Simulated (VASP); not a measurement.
# CeBPd3 (Pm-3m) in VASP: single point with PBE+U

Aim: the single point of CeBPd3 with PBE+U.

All numbers are computed with VASP 6.6.1; they aren't measurements. Logs are shortened: lines on timing, memory, paths and dates and some standing lists are left out, and cuts for length are marked.

## Step 1: The crystal as given

The structure is cubic, space group Pm-3m (No. 221). Conventional cell: a = 4.219 Å, b = 4.219 Å, c = 4.219 Å, α = 90.00°, β = 90.00°, γ = 90.00°. Around Ce (site symmetry m-3m) lie 12 Pd at 2.98 Å. Pd (site symmetry 4/mmm) is surrounded by 2 B at 2.11 Å. B (site symmetry m-3m) has 6 Pd at 2.11 Å as nearest neighbours.

## Step 2: Single point, PBE+U

INCAR reads:

```
ALGO = Fast
EDIFF = 1E-6
ENCUT = 520
GGA = PE
ISIF = 2
ISMEAR = -1
ISYM = 0
LASPH = True
LCHARG = True
LDAU = True
LDAUJ = 0 0 0
LDAUL = 3 -1 -1
LDAUPRINT = 1
LDAUTYPE = 2
LDAUU = 5.46 0 0
LELF = True
LMAXMIX = 6
LREAL = False
LVHAR = True
LWAVE = False
NBANDS = 30
NELM = 150
PREC = Accurate
SIGMA = 0.1
```

KPOINTS reads:

```
k-points
0
Gamma
  6 6 6
```

POSCAR reads:

```
CeBPd3
1.0
    4.2192038500      0.0000000000      0.0000000000
    0.0000000000      4.2192038500      0.0000000000
    0.0000000000      0.0000000000      4.2192038500
Ce Pd B
1 3 1
Direct
    0.0000000000      0.0000000000      0.0000000000
    0.0000000000      0.5000000000      0.5000000000
    0.5000000000      0.0000000000      0.5000000000
    0.5000000000      0.5000000000      0.0000000000
    0.5000000000      0.5000000000      0.5000000000
```

Potentials or basis: VASP PAW PBE potentials, release 64 (Ce, Pd, B).

Run with:

```sh
> cat potpaw_PBE.64/Ce/POTCAR potpaw_PBE.64/Pd/POTCAR potpaw_PBE.64/B/POTCAR > POTCAR
> mpirun -np 1 vasp_std > vasp.out
```

OUTCAR:

```text
EDIFF = 1E-6
   ENCUT = 520
   GGA = PE
   ISIF = 2
   ISMEAR = -1
   ISYM = 0
   LASPH = True
   LREAL = False
   NELM = 150
   PREC = Accurate

 ion  position               nearest neighbor table
   1  0.000  0.000  0.000-   2 2.98   3 2.98   4 2.98   2 2.98   3 2.98   2 2.98   4 2.98   2 2.98
                             3 2.98   4 2.98   3 2.98   4 2.98
   2  0.000  0.500  0.500-   5 2.11   5 2.11   4 2.98   1 2.98   1 2.98   4 2.98   1 2.98   3 2.98
                             1 2.98   3 2.98   4 2.98   3 2.98   4 2.98   3 2.98
   3  0.500  0.000  0.500-   5 2.11   5 2.11   4 2.98   1 2.98   1 2.98   4 2.98   2 2.98   4 2.98
                             2 2.98   4 2.98   1 2.98   2 2.98   1 2.98   2 2.98
   4  0.500  0.500  0.000-   5 2.11   5 2.11   3 2.98   1 2.98   2 2.98   3 2.98   2 2.98   1 2.98
                             3 2.98   3 2.98   1 2.98   2 2.98   2 2.98   1 2.98
   5  0.500  0.500  0.500-   2 2.11   3 2.11   4 2.11   4 2.11   3 2.11   2 2.11

IMPORTANT INFORMATION: All symmetrisations will be switched off!
NOSYMM: (Re-)initialisation of all symmetry stuff for point group C_1.

----------------------------------------------------------------------------------------

                                     Primitive cell

  volume of cell :      75.1089

  direct lattice vectors                    reciprocal lattice vectors
     4.219203850  0.000000000  0.000000000     0.237011540  0.000000000  0.000000000
     0.000000000  4.219203850  0.000000000     0.000000000  0.237011540  0.000000000
     0.000000000  0.000000000  4.219203850     0.000000000  0.000000000  0.237011540

  length of vectors
     4.219203850  4.219203850  4.219203850     0.237011540  0.237011540  0.237011540

  position of ions in fractional coordinates (direct lattice)
     0.000000000  0.000000000  0.000000000
     0.000000000  0.500000000  0.500000000
     0.500000000  0.000000000  0.500000000
     0.500000000  0.500000000  0.000000000
     0.500000000  0.500000000  0.500000000

  ion indices of the primitive-cell ions
   primitive index   ion index
                 1           1
                 2           2
                 3           3
                 4           4
                 5           5

----------------------------------------------------------------------------------------

 KPOINTS: k-points

Automatic generation of k-mesh.
 Grid dimensions read from file:
 generate k-points for:    6    6    6

 Generating k-lattice:

  Cartesian coordinates                     Fractional coordinates (reciprocal lattice)
     0.039501923  0.000000000  0.000000000     0.166666667  0.000000000  0.000000000
     0.000000000  0.039501923  0.000000000     0.000000000  0.166666667  0.000000000
     0.000000000  0.000000000  0.039501923     0.000000000  0.000000000  0.166666667

  Length of vectors
     0.039501923  0.039501923  0.039501923

  Shift w.r.t. Gamma in fractional coordinates (k-lattice)
     0.000000000  0.000000000  0.000000000

 Subroutine IBZKPT returns following result:
 ===========================================

 Found    112 irreducible k-points:

 Following reciprocal coordinates:
            Coordinates               Weight
  0.000000  0.000000  0.000000      1.000000
  0.166667  0.000000  0.000000      2.000000
  0.000000  0.166667  0.000000      2.000000
  0.000000  0.000000  0.166667      2.000000
  0.333333  0.000000  0.000000      2.000000
  0.000000  0.333333  0.000000      2.000000
[... 16 lines left out ...]
  0.000000 -0.333333  0.166667      2.000000
 -0.166667  0.000000  0.333333      2.000000
 [... further k-points ...]
   k-points           NKPTS =    112   k-points in BZ     NKDIM =    112   number of bands    NBANDS=     30
   number of dos      NEDOS =    301   number of ions     NIONS =      5
   total plane-waves  NPLWV =  32768
   dimension x,y,z NGX =    32 NGY =   32 NGZ =   32
   dimension x,y,z NGXF=    64 NGYF=   64 NGZF=   64
   ions per type =               1   3   1
   NGX,Y,Z   is equivalent  to a cutoff of  12.61, 12.61, 12.61 a.u.
   NGXF,Y,Z  is equivalent  to a cutoff of  25.22, 25.22, 25.22 a.u.
 SYSTEM =  unknown system
   PREC   = accura    normal or accurate (medium, high low for compatibility)
   ISTART =      0    job   : 0-new  1-cont  2-samecut
   ICHARG =      2    charge: 1-file 2-atom 10-const
   ISPIN  =      1    spin polarized calculation?
   LNONCOLLINEAR =      F non collinear calculations
   LSORBIT =      F    spin-orbit coupling
   LASPH  =      T    aspherical Exc in radial PAW
   ENCUT  =  520.0 eV  38.22 Ry    6.18 a.u.   7.84  7.84  7.84*2*pi/ulx,y,z
   NELM   =    150;   NELMIN=  2; NELMDL= -5     # of ELM steps
   EDIFF  = 0.1E-05   stopping-criterion for ELM
   LREAL  =      F    real-space projection
   EDIFFG = 0.1E-04   stopping-criterion for IOM
   NSW    =      0    number of steps for IOM
   IBRION =     -1    ionic relax: 0-MD 1-quasi-New 2-CG
   NFREE  =      0    steps in history (QN), initial steepest desc. (CG)
   ISIF   =      2    stress and relaxation
   ISYM   =      0    0-nonsym 1-usesym 2-fastsym
   POTIM  = 0.5000    time-step for ionic-motion
   TEBEG  =    0.0;   TEEND  =   0.0 temperature during run
   PSTRESS=    0.0 pullay stress
   NELECT =      45.0000    total number of electrons
   NUPDOWN=      -1.0000    fix difference up-down
   EMIN   =  10.00;   EMAX   =-10.00  energy-range for DOS
   EFERMI =   0.00;   METHOD = LEGACY
   ISMEAR =    -1;   SIGMA  =   0.10  broadening in eV -4-tet -1-fermi 0-gaus
   EFERMI_NEDOS =   21; number of points for ismear=-14 and -15
   IALGO  =     68    algorithm
   IMIX   =      4    mixing-type and parameters
     AMIX     =   0.40;   BMIX     =  1.00
     AMIX_MAG =   1.60;   BMIX_MAG =  1.00
  volume/ion in A,a.u.               =      15.02       101.37
  Fermi-wavevector in a.u.,A,eV,Ry     =   1.380115  2.608038 25.915240  1.904716
  Thomas-Fermi vector in A             =   2.505022
   LORBIT       =      0    0 simple, 1 ext, 2 COOP (PROOUT), +10 PAW based schemes
 LDA+U is selected, type is set to LDAUTYPE =  2
   angular momentum for each species LDAUL =     3   -1   -1
   U (eV)           for each species LDAUU =   5.5  0.0  0.0
   J (eV)           for each species LDAUJ =   0.0  0.0  0.0
   GGA     = PE    functional components
   LHFCALC =     F    Hartree Fock is set to
   AEXX    =    0.0000 exact exchange contribution
   IVDW    =     0    specifies the selected vdW correction
   LEPSILON=     F    determine dielectric tensor
   LRPA    =     F    only Hartree local field effects (RPA)
 non-spin polarized calculation
 RMM-DIIS sequential band-by-band and
  energy-cutoff  :      520.00
  volume of cell :       75.11
 maximum number of plane-waves:      2048
   NGX = 15   NGY = 15   NGZ = 15

atom =   1  type =  1  l = 3

 onsite density matrix

spin component  1

  0.0506 -0.0002 -0.0414  0.0001 -0.0069  0.0014 -0.0051
 -0.0002  0.0087 -0.0000  0.0002  0.0001 -0.0000  0.0001
 -0.0414 -0.0000  0.0723 -0.0002  0.0092 -0.0019  0.0066
  0.0001  0.0002 -0.0002  0.0186 -0.0002 -0.0001 -0.0001
 -0.0069  0.0001  0.0092 -0.0002  0.0721  0.0055  0.0412
  0.0014 -0.0000 -0.0019 -0.0001  0.0055  0.1074  0.0042
 -0.0051  0.0001  0.0066 -0.0001  0.0412  0.0042  0.0504

spin component  2

  0.0506 -0.0002 -0.0414  0.0001 -0.0069  0.0014 -0.0051
 -0.0002  0.0087 -0.0000  0.0002  0.0001 -0.0000  0.0001
 -0.0414 -0.0000  0.0723 -0.0002  0.0092 -0.0019  0.0066
  0.0001  0.0002 -0.0002  0.0186 -0.0002 -0.0001 -0.0001
 -0.0069  0.0001  0.0092 -0.0002  0.0721  0.0055  0.0412
  0.0014 -0.0000 -0.0019 -0.0001  0.0055  0.1074  0.0042
 -0.0051  0.0001  0.0066 -0.0001  0.0412  0.0042  0.0504

 occupancies and eigenvectors

  o =  0.0087  v =  0.0113  0.9996  0.0080 -0.0238  0.0017  0.0002 -0.0049  0.0000  0.0000  0.0000  0.0000  0.0000  0.0000  0.0000      0.0000  0.0000  0.0000  0.0000  0.0000  0.0000  0.0000  0.0000  0.0000  0.0000  0.0000  0.0000  0.0000  0.0000
  o =  0.0087  v =  0.0000  0.0000  0.0000  0.0000  0.0000  0.0000  0.0000  0.0113  0.9996  0.0080 -0.0238  0.0017  0.0002 -0.0049      0.0000  0.0000  0.0000  0.0000  0.0000  0.0000  0.0000  0.0000  0.0000  0.0000  0.0000  0.0000  0.0000  0.0000
  o =  0.0185  v =  0.5202 -0.0079  0.4060 -0.1005 -0.4560  0.0012  0.5887  0.0000  0.0000  0.0000  0.0000  0.0000  0.0000  0.0000      0.0000  0.0000  0.0000  0.0000  0.0000  0.0000  0.0000  0.0000  0.0000  0.0000  0.0000  0.0000  0.0000  0.0000
  o =  0.0185  v =  0.0000  0.0000  0.0000  0.0000  0.0000  0.0000  0.0000  0.5202 -0.0079  0.4060 -0.1005 -0.4560  0.0012  0.5887      0.0000  0.0000  0.0000  0.0000  0.0000  0.0000  0.0000  0.0000  0.0000  0.0000  0.0000  0.0000  0.0000  0.0000
  o =  0.0186  v = -0.3292 -0.0138 -0.2552 -0.8737 -0.1544 -0.0004  0.1979  0.0000  0.0000  0.0000  0.0000  0.0000  0.0000  0.0000      0.0000  0.0000  0.0000  0.0000  0.0000  0.0000  0.0000  0.0000  0.0000  0.0000  0.0000  0.0000  0.0000  0.0000
  o =  0.0186  v =  0.0000  0.0000  0.0000  0.0000  0.0000  0.0000  0.0000 -0.3292 -0.0138 -0.2552 -0.8737 -0.1544 -0.0004  0.1979      0.0000  0.0000  0.0000  0.0000  0.0000  0.0000  0.0000  0.0000  0.0000  0.0000  0.0000  0.0000  0.0000  0.0000
  o =  0.0188  v = -0.4972  0.0230 -0.3791  0.4754 -0.3761  0.0005  0.4909  0.0000  0.0000  0.0000  0.0000  0.0000  0.0000  0.0000      0.0000  0.0000  0.0000  0.0000  0.0000  0.0000  0.0000  0.0000  0.0000  0.0000  0.0000  0.0000  0.0000  0.0000
  o =  0.0188  v =  0.0000  0.0000  0.0000  0.0000  0.0000  0.0000  0.0000 -0.4972  0.0230 -0.3791  0.4754 -0.3761  0.0005  0.4909      0.0000  0.0000  0.0000  0.0000  0.0000  0.0000  0.0000  0.0000  0.0000  0.0000  0.0000  0.0000  0.0000  0.0000
  o =  0.0877  v =  0.0000  0.0000  0.0000  0.0000  0.0000  0.0000  0.0000  0.3923  0.0008 -0.5056 -0.0001  0.5499 -0.3231  0.4286      0.0000  0.0000  0.0000  0.0000  0.0000  0.0000  0.0000  0.0000  0.0000  0.0000  0.0000  0.0000  0.0000  0.0000
  o =  0.0877  v =  0.3923  0.0008 -0.5056 -0.0001  0.5499 -0.3231  0.4286  0.0000  0.0000  0.0000  0.0000  0.0000  0.0000  0.0000      0.0000  0.0000  0.0000  0.0000  0.0000  0.0000  0.0000  0.0000  0.0000  0.0000  0.0000  0.0000  0.0000  0.0000
  o =  0.1087  v =  0.2658 -0.0004 -0.3449  0.0005  0.0132  0.9001  0.0114  0.0000  0.0000  0.0000  0.0000  0.0000  0.0000  0.0000      0.0000  0.0000  0.0000  0.0000  0.0000  0.0000  0.0000  0.0000  0.0000  0.0000  0.0000  0.0000  0.0000  0.0000
  o =  0.1087  v =  0.0000  0.0000  0.0000  0.0000  0.0000  0.0000  0.0000  0.2658 -0.0004 -0.3449  0.0005  0.0132  0.9001  0.0114      0.0000  0.0000  0.0000  0.0000  0.0000  0.0000  0.0000  0.0000  0.0000  0.0000  0.0000  0.0000  0.0000  0.0000
  o =  0.1192  v = -0.3862  0.0014  0.5017 -0.0032  0.5694  0.2924  0.4352  0.0000  0.0000  0.0000  0.0000  0.0000  0.0000  0.0000      0.0000  0.0000  0.0000  0.0000  0.0000  0.0000  0.0000  0.0000  0.0000  0.0000  0.0000  0.0000  0.0000  0.0000
  o =  0.1192  v =  0.0000  0.0000  0.0000  0.0000  0.0000  0.0000  0.0000 -0.3862  0.0014  0.5017 -0.0032  0.5694  0.2924  0.4352      0.0000  0.0000  0.0000  0.0000  0.0000  0.0000  0.0000  0.0000  0.0000  0.0000  0.0000  0.0000  0.0000  0.0000

 number of electron      44.9999999 magnetization

 Free energy of the ion-electron system (eV)
  ---------------------------------------------------
  ext. energy  EPLUGINS =         0.00000000
  ---------------------------------------------------
  free energy    TOTEN  =       -28.11274334 eV

  energy without entropy =      -27.91542100  energy(sigma->0) =      -28.01408217

 E-fermi :  10.9258     XC(G=0): -12.6226

 val. band max:       10.8599828373   @ k =   0.0000   0.0000   0.5000
 cond. band min:      10.9268366117   @ k =   0.5000   0.5000   0.5000
 fundamental gap:      0.0668537744
 Fermi energy:        10.9257811373

 k-point     1 :       0.0000    0.0000    0.0000
  band No.  band energies     occupation
      1     -25.1598      2.00000
      2      -7.7490      2.00000
      3      -7.7274      2.00000
      4      -7.6986      2.00000
      5       0.1205      2.00000
      6       4.9457      2.00000
[... 22 lines left out ...]
     29      12.4696      0.00000
     30      12.4698      0.00000
[... 728 lines left out ...]
  band No.  band energies     occupation
      1     -25.1438      2.00000
      2      -7.9618      2.00000
      3      -7.8121      2.00000
      4      -7.7439      2.00000
      5       1.0173      2.00000
      6       5.1843      2.00000
[... 22 lines left out ...]
     29      13.5129      0.00000
     30      13.5301      0.00000

 [... further k-points ...]

------------------------ aborting loop because EDIFF is reached ----------------------------------------

  FORCE on cell =-STRESS in cart. coord.  units (eV):
  Direction    XX          YY          ZZ          XY          YZ          ZX
  --------------------------------------------------------------------------------------
  -------------------------------------------------------------------------------------
  Total        9.1326521      9.1337965      9.1360896     -0.0177575      0.0020077     -0.0125624
  in kB      194.8121190    194.8365307    194.8854452     -0.3787926      0.0428275     -0.2679742
  external PRESSURE =     194.8446983 kB  Pullay stress =       0.0000000 kB

 VOLUME and BASIS-vectors are now :
 -----------------------------------------------------------------------------
  energy-cutoff  :      520.00
  volume of cell :       75.11
      direct lattice vectors                 reciprocal lattice vectors
     4.219203850  0.000000000  0.000000000     0.237011540  0.000000000  0.000000000
     0.000000000  4.219203850  0.000000000     0.000000000  0.237011540  0.000000000
     0.000000000  0.000000000  4.219203850     0.000000000  0.000000000  0.237011540

 POSITION                                       TOTAL-FORCE (eV/Angst)
 -----------------------------------------------------------------------------------
      0.00000      0.00000      0.00000         0.000028      0.000132      0.000012
      0.00000      2.10960      2.10960        -0.000042     -0.000056      0.000051
      2.10960      0.00000      2.10960        -0.000024     -0.000002     -0.000045
      2.10960      2.10960      0.00000         0.000032      0.000012     -0.000026
      2.10960      2.10960      2.10960         0.000007     -0.000086      0.000008
 -----------------------------------------------------------------------------------
    total drift:                               -0.000004      0.000192      0.000023

  FREE ENERGIE OF THE ION-ELECTRON SYSTEM (eV)
  ---------------------------------------------------
  free  energy   TOTEN  =       -28.1127433357 eV

  energy  without entropy=      -27.9154210019  energy(sigma->0) =      -28.01408217
```

Wall time 16 min (1 thread of AMD EPYC 9R45 (Zen 5), shared host); peak memory 0.36 GiB.

Results:

- Free energy: -28.1127 eV
- Pressure: 19.5 GPa
- Band gap on the k mesh: none (metal or under the smearing width)

Eigenvalues of the final occupation matrices:
| site | spin | trace | eigenvalues |
| --- | --- | --- | --- |
| site 1 f | 1 | 0.38 | 0.01 0.02 0.02 0.02 0.09 0.11 0.12 |
| site 1 f | 2 | 0.38 | 0.01 0.02 0.02 0.02 0.09 0.11 0.12 |

Caveat: U without spin polarisation on a metal has little footing.
